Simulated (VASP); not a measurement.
# InAg3 (Pm-3m) in VASP: notebook

Runs on InAg3. Level: PBEsol. Tasks: single point, relaxation of cell and atoms.

Program: VASP 6.6.1. These are calculated values, not measurements. Logs are shortened: lines on timing, memory, paths and dates and some standing lists are left out, and cuts for length are marked.

## Step 1: The cell of the first run

The structure is cubic, space group Pm-3m (No. 221). The conventional cell has a = 3.819 Å, b = 3.819 Å, c = 3.819 Å, α = 90.00°, β = 90.00°, γ = 90.00°. In (site symmetry m-3m) has 12 Ag at 2.70 Å within 3.6 Å. Within 3.6 Å of Ag (site symmetry 4/mmm) lie 4 In at 2.70 Å and 8 Ag at 2.70 Å.

## Step 2: Single point, PBEsol

Contents of INCAR:

```
  ALGO = Fast
  EDIFF = 1E-6
  ENCUT = 520
  GGA = PS
  ISIF = 2
  ISMEAR = 0
  LASPH = T
  LCHARG = T
  LELF = T
  LREAL = F
  LVHAR = T
  LWAVE = F
  NBANDS = 31
  NELM = 60
  PREC = Accurate
  SIGMA = 0.1
```

Contents of KPOINTS:

```
k-points
0
Gamma
  12 12 12
```

Contents of POSCAR:

```
InAg3
1.0
    3.8187864107      0.0000000000      0.0000000000
    0.0000000000      3.8187864107      0.0000000000
    0.0000000000      0.0000000000      3.8187864107
In Ag
1 3
Direct
    0.0000000000      0.0000000000      0.0000000000
    0.0000000000      0.5000000000      0.5000000000
    0.5000000000      0.0000000000      0.5000000000
    0.5000000000      0.5000000000      0.0000000000
```

Potentials or basis: VASP PAW PBE potentials, release 64 (In_d, Ag).

Command:

```
$ cat potpaw_PBE.64/In_d/POTCAR potpaw_PBE.64/Ag/POTCAR > POTCAR
$ mpirun -np 1 vasp_std > vasp.out
```

OUTCAR:

```text
EDIFF = 1E-6
   ENCUT = 520
   GGA = PS
   ISIF = 2
   ISMEAR = 0
   LASPH = T
   LREAL = F
   NELM = 60
   PREC = Accurate

 ion  position               nearest neighbor table
   1  0.000  0.000  0.000-   2 2.70   3 2.70   4 2.70   2 2.70   3 2.70   2 2.70   4 2.70   2 2.70
                             3 2.70   4 2.70   3 2.70   4 2.70
   2  0.000  0.500  0.500-   1 2.70   3 2.70   4 2.70   1 2.70   4 2.70   1 2.70   3 2.70   1 2.70
                             3 2.70   4 2.70   4 2.70   3 2.70
   3  0.500  0.000  0.500-   1 2.70   2 2.70   4 2.70   1 2.70   4 2.70   2 2.70   4 2.70   4 2.70
                             1 2.70   2 2.70   1 2.70   2 2.70
   4  0.500  0.500  0.000-   1 2.70   2 2.70   3 2.70   2 2.70   3 2.70   1 2.70   3 2.70   3 2.70
                             1 2.70   2 2.70   2 2.70   1 2.70

  LATTYP: Found a simple cubic cell.
 ALAT       =     3.8187864107

  Lattice vectors:

 A1 = (   3.8187864107,   0.0000000000,   0.0000000000)
 A2 = (   0.0000000000,   3.8187864107,   0.0000000000)
 A3 = (   0.0000000000,   0.0000000000,   3.8187864107)

Analysis of symmetry for initial positions (statically):
=====================================================================
 Subroutine PRICEL returns:
 Original cell was already a primitive cell.

 Routine SETGRP: Setting up the symmetry group for a
 simple cubic supercell.

 Subroutine GETGRP returns: Found 48 space group operations
 (whereof 48 operations were pure point group operations)
 out of a pool of 48 trial point group operations.

The static configuration has the point symmetry O_h .

Analysis of symmetry for dynamics (positions and initial velocities):
=====================================================================
 Subroutine PRICEL returns:
 Original cell was already a primitive cell.

 Routine SETGRP: Setting up the symmetry group for a
 simple cubic supercell.

 Subroutine GETGRP returns: Found 48 space group operations
 (whereof 48 operations were pure point group operations)
 out of a pool of 48 trial point group operations.

The dynamic configuration has the point symmetry O_h .

 Subroutine INISYM returns: Found 48 space group operations
 (whereof 48 operations are pure point group operations),
 and found     1 'primitive' translations

----------------------------------------------------------------------------------------
[... 90 lines left out ...]
   ICHARG =      2    charge: 1-file 2-atom 10-const
   ISPIN  =      1    spin polarized calculation?
   LNONCOLLINEAR =      F non collinear calculations
   LSORBIT =      F    spin-orbit coupling
   LASPH  =      T    aspherical Exc in radial PAW
   ENCUT  =  520.0 eV  38.22 Ry    6.18 a.u.   7.10  7.10  7.10*2*pi/ulx,y,z
   NELM   =     60;   NELMIN=  2; NELMDL= -5     # of ELM steps
   EDIFF  = 0.1E-05   stopping-criterion for ELM
   LREAL  =      F    real-space projection
   EDIFFG = 0.1E-04   stopping-criterion for IOM
   NSW    =      0    number of steps for IOM
   IBRION =     -1    ionic relax: 0-MD 1-quasi-New 2-CG
   NFREE  =      0    steps in history (QN), initial steepest desc. (CG)
   ISIF   =      2    stress and relaxation
   ISYM   =      2    0-nonsym 1-usesym 2-fastsym
   POTIM  = 0.5000    time-step for ionic-motion
   TEBEG  =    0.0;   TEEND  =   0.0 temperature during run
   PSTRESS=    0.0 pullay stress
   NELECT =      46.0000    total number of electrons
   NUPDOWN=      -1.0000    fix difference up-down
   EMIN   =  10.00;   EMAX   =-10.00  energy-range for DOS
   EFERMI =   0.00;   METHOD = LEGACY
   ISMEAR =     0;   SIGMA  =   0.10  broadening in eV -4-tet -1-fermi 0-gaus
   EFERMI_NEDOS =   21; number of points for ismear=-14 and -15
   IALGO  =     68    algorithm
   IMIX   =      4    mixing-type and parameters
     AMIX     =   0.40;   BMIX     =  1.00
     AMIX_MAG =   1.60;   BMIX_MAG =  1.00
  volume/ion in A,a.u.               =      13.92        93.95
  Fermi-wavevector in a.u.,A,eV,Ry     =   1.536038  2.902692 32.101776  2.359414
  Thomas-Fermi vector in A             =   2.642743
   LORBIT       =      0    0 simple, 1 ext, 2 COOP (PROOUT), +10 PAW based schemes
   GGA     = PS    functional components
   LHFCALC =     F    Hartree Fock is set to
   AEXX    =    0.0000 exact exchange contribution
   IVDW    =     0    specifies the selected vdW correction
   LEPSILON=     F    determine dielectric tensor
   LRPA    =     F    only Hartree local field effects (RPA)
 non-spin polarized calculation
 RMM-DIIS sequential band-by-band and
 Gauss-broadening in eV      SIGMA  =   0.10
  energy-cutoff  :      520.00
  volume of cell :       55.69
 maximum number of plane-waves:      1518
   NGX = 15   NGY = 15   NGZ = 15

 number of electron      45.9999999 magnetization

 Free energy of the ion-electron system (eV)
  ---------------------------------------------------
  ext. energy  EPLUGINS =         0.00000000
  ---------------------------------------------------
  free energy    TOTEN  =       -11.33422578 eV

  energy without entropy =      -11.32839117  energy(sigma->0) =      -11.33130848

 E-fermi :  13.2466     XC(G=0): -13.7148

 val. band max:       13.2007438721   @ k =   0.1667   0.0833   0.0833
 cond. band min:      13.2823470976   @ k =   0.4167   0.2500   0.1667
 fundamental gap:      0.0816032254
 Fermi energy:        13.2465882085

 k-point     1 :       0.0000    0.0000    0.0000
  band No.  band energies     occupation
      1      -2.2213      2.00000
      2      -2.2213      2.00000
      3      -2.1236      2.00000
      4      -2.1236      2.00000
      5      -2.1236      2.00000
      6       1.5736      2.00000
[... 805 lines left out ...]
     30      22.8018      0.00000
     31      24.5969      0.00000

 [... further k-points ...]
[... 5 lines left out ...]
  --------------------------------------------------------------------------------------
  -------------------------------------------------------------------------------------
  Total       17.2481598     17.2481598     17.2481598     -0.0000000      0.0000000     -0.0000000
  in kB      496.2234038    496.2234038    496.2234038     -0.0000000      0.0000000     -0.0000000
  external PRESSURE =     496.2234038 kB  Pullay stress =       0.0000000 kB

 VOLUME and BASIS-vectors are now :
 -----------------------------------------------------------------------------
  energy-cutoff  :      520.00
  volume of cell :       55.69
      direct lattice vectors                 reciprocal lattice vectors
     3.818786411  0.000000000  0.000000000     0.261863297  0.000000000  0.000000000
     0.000000000  3.818786411  0.000000000     0.000000000  0.261863297  0.000000000
     0.000000000  0.000000000  3.818786411     0.000000000  0.000000000  0.261863297

 POSITION                                       TOTAL-FORCE (eV/Angst)
 -----------------------------------------------------------------------------------
      0.00000      0.00000      0.00000         0.000000      0.000000      0.000000
      0.00000      1.90939      1.90939         0.000000      0.000000      0.000000
      1.90939      0.00000      1.90939         0.000000      0.000000      0.000000
      1.90939      1.90939      0.00000         0.000000      0.000000      0.000000
 -----------------------------------------------------------------------------------
    total drift:                                0.000000      0.000000      0.000000

  FREE ENERGIE OF THE ION-ELECTRON SYSTEM (eV)
  ---------------------------------------------------
  free  energy   TOTEN  =       -11.3342257814 eV

  energy  without entropy=      -11.3283911696  energy(sigma->0) =      -11.33130848
```

OSZICAR:

```text
N       E                     dE             d eps       ncg     rms          rms(c)
DAV:   1     0.415658833009E+03    0.41566E+03   -0.22491E+04  5278   0.193E+03
DAV:   2     0.137725732020E+02   -0.40189E+03   -0.37743E+03  5335   0.463E+02
DAV:   3    -0.124430236284E+02   -0.26216E+02   -0.25850E+02  5887   0.120E+02
DAV:   4    -0.130262510787E+02   -0.58323E+00   -0.58287E+00  6028   0.164E+01
DAV:   5    -0.130487346096E+02   -0.22484E-01   -0.22483E-01  7501   0.336E+00    0.194E+01
RMM:   6    -0.114850065998E+02    0.15637E+01   -0.38456E+00  5670   0.129E+01    0.110E+01
RMM:   7    -0.113620974339E+02    0.12291E+00   -0.27697E-01  6314   0.524E+00    0.492E+00
RMM:   8    -0.113349849413E+02    0.27112E-01   -0.59037E-02  6379   0.191E+00    0.668E-01
RMM:   9    -0.113339221402E+02    0.10628E-02   -0.13521E-02  6677   0.127E+00    0.376E-01
RMM:  10    -0.113342185086E+02   -0.29637E-03   -0.38243E-03  7391   0.504E-01    0.293E-01
RMM:  11    -0.113342114683E+02    0.70403E-05   -0.10292E-03  7780   0.245E-01    0.471E-02
RMM:  12    -0.113342247446E+02   -0.13276E-04   -0.21084E-04  8416   0.105E-01    0.261E-02
RMM:  13    -0.113342244149E+02    0.32964E-06   -0.39164E-05  6725   0.428E-02    0.314E-02
RMM:  14    -0.113342260445E+02   -0.16296E-05   -0.11525E-05  6428   0.246E-02    0.221E-02
RMM:  15    -0.113342257814E+02    0.26310E-06   -0.29603E-06  3701   0.114E-02
   1 F= -.11334226E+02 E0= -.11331308E+02  d E =-.583461E-02
```

stdout:

```text
POSCAR found type information on POSCAR InAg
 POSCAR found :  2 types and       4 ions
 scaLAPACK will be used
 -----------------------------------------------------------------------------
|                                                                             |
|                                                                             |
|     You enforced a specific xc type in the INCAR file but a different       |
|     I HOPE YOU KNOW WHAT YOU ARE DOING!                                     |
|                                                                             |
 -----------------------------------------------------------------------------

 LDA part: xc-table for (Slater+PW92), standard interpolation
 POSCAR, INCAR and KPOINTS ok, starting setup
 FFT: planning ... GRIDC
 FFT: planning ... GRID_SOFT
 FFT: planning ... GRID
 WAVECAR not read
 entering main loop
```

Run time: 1.9 min. Hardware: 1 thread of Intel Xeon Platinum 8259CL at 2.50GHz (Skylake/Cascade Lake), shared host; peak memory 0.24 GiB.

What came out:

```
Free energy            : -11.3342 eV
Pressure               : 49.6 GPa
Band gap on the k mesh : zero (band 23 reaches 17.24 eV, above the bottom of band 24 at 11.07 eV)
```

Caveat: the PAW data sets were made with another functional, which shifts forces and pressure a little; spin-orbit coupling is left out, which moves the levels of the heavy elements.

## Step 3: Single point, PBEsol

This run uses another cell than the first one, of 15.20 Å³/atom, 1.092 times its volume.

Contents of INCAR:

```
SYSTEM = InAg3
ALGO     = Fast           ! electronic algorithm
EDIFF    = 1E-6           ! SCF threshold, eV
ENCUT    = 520            ! plane-wave cutoff, eV
GGA      = PS             ! functional
ISIF     = 2              ! what is computed and relaxed
ISMEAR   = 0              ! smearing method
LASPH    = .True.         ! aspherical terms in the spheres
LCHARG   = .False.        ! write CHGCAR
LREAL    = .False.        ! projectors in reciprocal space
LWAVE    = .False.        ! write WAVECAR
NBANDS   = 31             ! bands
NELM     = 80             ! most SCF steps
PREC     = Accurate       ! precision mode
SIGMA    = 0.1            ! smearing width, eV
```

Contents of KPOINTS:

```
k-points
0
Gamma
  12 12 12
  0 0 0
```

Contents of POSCAR:

```
InAg3
1.0
    3.9319016797      0.0000000000      0.0000000000
    0.0000000000      3.9319016797      0.0000000000
    0.0000000000      0.0000000000      3.9319016797
In Ag
1 3
Direct
    0.0000000000      0.0000000000      0.0000000000
    0.0000000000      0.5000000000      0.5000000000
    0.5000000000      0.0000000000      0.5000000000
    0.5000000000      0.5000000000      0.0000000000
```

Potentials or basis: VASP PAW PBE potentials, release 64 (In_d, Ag).

Command:

```
$ cat potpaw_PBE.64/In_d/POTCAR potpaw_PBE.64/Ag/POTCAR > POTCAR
$ mpirun -np 1 vasp_std > vasp.out
```

Wall time 2.5 min (1 thread of Intel Xeon Platinum 8259CL at 2.50GHz (Skylake/Cascade Lake), shared host); peak memory 0.26 GiB.

The run converged. Its results:

| Quantity | Value |
| --- | --- |
| Free energy | -12.4882 eV |
| Pressure | 24.8 GPa |
| Band gap on the k mesh | zero (band 23 reaches 15.37 eV, above the bottom of band 24 at 9.65 eV) |

Levels at points of the mesh, in eV from the Fermi level:
| k point | band 19 | band 20 | band 21 | band 22 | band 23 | band 24 | band 25 | band 26 | band 27 | band 28 |
| --- | --- | --- | --- | --- | --- | --- | --- | --- | --- | --- |
| (0.00, 0.00, 0.00) | -3.35 | -3.35 | -3.35 | -0.59 | -0.59 | -0.59 | 4.32 | 5.76 | 5.76 | 8.81 |
| (0.50, 0.00, 0.00) | -4.79 | -4.72 | -4.14 | -3.35 | 3.74 | 3.74 | 4.34 | 4.73 | 4.73 | 6.30 |
| (0.50, 0.50, 0.00) | -4.76 | -4.60 | -3.22 | -2.86 | -1.64 | -1.64 | 6.40 | 6.57 | 7.83 | 7.83 |
| (0.50, 0.50, 0.50) | -3.64 | -3.64 | -3.01 | -3.01 | -3.01 | -1.37 | 0.40 | 2.66 | 2.66 | 2.66 |

Caveat: the PAW data sets were made with another functional, which shifts forces and pressure a little; spin-orbit coupling is left out, which moves the levels of the heavy elements.

## Step 4: Single point, PBEsol

This run uses another cell than the first one, of 16.22 Å³/atom, 1.165 times its volume.

Contents of INCAR:

```
PREC = Accurate
ENCUT = 520
EDIFF = 1E-6
ISMEAR = 0
SIGMA = 0.1
LREAL = F
LASPH = T
NELM = 100
ALGO = Fast
ISIF = 2
LWAVE = F
LCHARG = F
GGA = PS
NBANDS = 31
```

Contents of KPOINTS:

```
regular mesh
0
Gamma
  10 10 10
```

Contents of POSCAR:

```
InAg3
1.0
    4.0180743916      0.0000000000      0.0000000000
    0.0000000000      4.0180743916      0.0000000000
    0.0000000000      0.0000000000      4.0180743916
In Ag
1 3
Direct
    0.0000000000      0.0000000000      0.0000000000
    0.0000000000      0.5000000000      0.5000000000
    0.5000000000      0.0000000000      0.5000000000
    0.5000000000      0.5000000000      0.0000000000
```

Command:

```
$ cat potpaw_PBE.64/In_d/POTCAR potpaw_PBE.64/Ag/POTCAR > POTCAR
$ mpirun -np 1 vasp_std > vasp.out
```

Wall time 1.8 min (1 thread of Intel Xeon Platinum 8259CL at 2.50GHz (Skylake/Cascade Lake), shared host); peak memory 0.23 GiB.

The run converged. Its results:

- Free energy: -12.9573 eV
- Pressure: 12.0 GPa
- Band gap on the k mesh: zero (band 23 reaches 14.10 eV, above the bottom of band 24 at 8.68 eV)

Levels at points of the mesh, in eV from the Fermi level:
```csv
k point,band 19,band 20,band 21,band 22,band 23,band 24,band 25,band 26,band 27,band 28
"(0.00, 0.00, 0.00)",-3.35,-3.35,-3.35,-0.48,-0.48,-0.48,3.75,5.30,5.30,8.50
"(0.50, 0.00, 0.00)",-4.62,-4.56,-4.06,-3.35,3.50,3.50,3.91,4.51,4.51,6.01
"(0.50, 0.50, 0.00)",-4.60,-4.46,-3.21,-2.78,-1.70,-1.70,6.03,6.12,7.44,7.44
"(0.50, 0.50, 0.50)",-3.61,-3.61,-2.77,-2.77,-2.77,-1.18,0.03,2.32,2.32,2.32
```

Caveat: the PAW data sets were made with another functional, which shifts forces and pressure a little; spin-orbit coupling is left out, which moves the levels of the heavy elements.

(Part 1 of 2 ends here.)
